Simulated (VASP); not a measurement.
Energy against volume of Cu3Au (L1_2). Computed with rev-vdW-DF2, VASP's PBE PAW potentials (set 64) (plane waves; VASP).

| V (Å³/atom) | E (eV/atom) |
|---|---|
| 12.418 | -1.17941 |
| 12.815 | -1.20097 |
| 13.211 | -1.20882 |
| 13.607 | -1.20525 |
| 14.004 | -1.19220 |

Task: Fit a third-order Birch-Murnaghan equation of state.

Result: 
| Quantity | Result |
|---|---|
| volume per atom | 13.27 Å³/atom |
| bulk modulus | 150 GPa |
| pressure derivative of the bulk modulus | 5.18 |
| lattice constant a | 3.759 Å |

Measured: a 3.750 Å (computed value off by +0.2 %), as given by Niraj K. Nepal et al., Physical Review B (2019), arXiv:1905.09348. The calculation is for a static lattice, while the measured a holds thermal and zero-point effects, which are part of the difference.

The compound is Cu3Au in the L1_2 structure. It was relaxed first.
